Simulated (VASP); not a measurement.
Wanted: the native input for a VASP 6.6.1 run.

| Property | Result |
| --- | --- |
| Task | single point |
| Functional | PBEsol |
| Potentials or basis | VASP PAW PBE potentials, release 64 (Mn_pv, Ga_d) |
| Cutoff | 520 eV |
| k mesh | 18 × 18 × 10 |
| Occupations | gaussian, width 0.1 eV |
| Spin | collinear spin, ferromagnetic start |
| Starting moments | [2.66, 0.0] μB |
| Dipole correction | no |
| Further INCAR settings | ALGO = Fast; EDIFF = 1e-07; NBANDS = 24 |

The structure of MnGa lies in POSCAR:

```
MnGa
1.0
    2.6887351917      0.0000000000      0.0000000000
   -1.3443675958      2.3285129800      0.0000000000
    0.0000000000      0.0000000000      4.0286949491
Mn Ga
1 1
Direct
    0.0000000000      0.0000000000      0.0000000000
    0.3333333333      0.6666666667      0.5000000000
```

The input as run:

INCAR

```
PREC     = Accurate       # precision mode
ENCUT    = 520            # plane-wave cutoff, eV
EDIFF    = 1E-7           # SCF threshold, eV
ISMEAR   = 0              # smearing method
SIGMA    = 0.1            # smearing width, eV
LREAL    = False          # projectors in reciprocal space
LASPH    = True           # aspherical terms in the spheres
NELM     = 150            # most SCF steps
ALGO     = Fast           # electronic algorithm
ISIF     = 2              # what is computed and relaxed
LWAVE    = False          # write WAVECAR
LCHARG   = True           # write CHGCAR
ISPIN    = 2              # spin polarisation
MAGMOM   = 2.66 0         # initial moments
LORBIT   = 11             # projections on sites
LMAXMIX  = 4              # l up to which the mixer works
GGA      = PS             # functional
LELF     = True           # ELF
LVHAR    = True         
NBANDS   = 24             # bands
```

KPOINTS

```
regular mesh
0
Gamma
  18 18 10
```

Potentials or basis: VASP PAW PBE potentials, release 64 (Mn_pv, Ga_d).

The run is started by

```sh
$ cat potpaw_PBE.64/Mn_pv/POTCAR potpaw_PBE.64/Ga_d/POTCAR > POTCAR
$ mpirun -np 1 vasp_std > vasp.out
```

It gave:

```json
{
  "Pressure": "0.3 GPa",
  "Net moment": "1.68 μB per cell",
  "Site moments": "Mn +1.75; Ga -0.08 μB",
  "Valence electrons inside the program's atomic spheres": "Mn 11.78; Ga 11.87"
}
```

Caveat: the PAW data sets were made with another functional, which shifts forces and pressure a little.

Wall time 3.2 min on 1 thread of Intel(R) Xeon(R) Platinum 8488C (Sapphire Rapids) (shared host), peak memory 0.3 GiB.
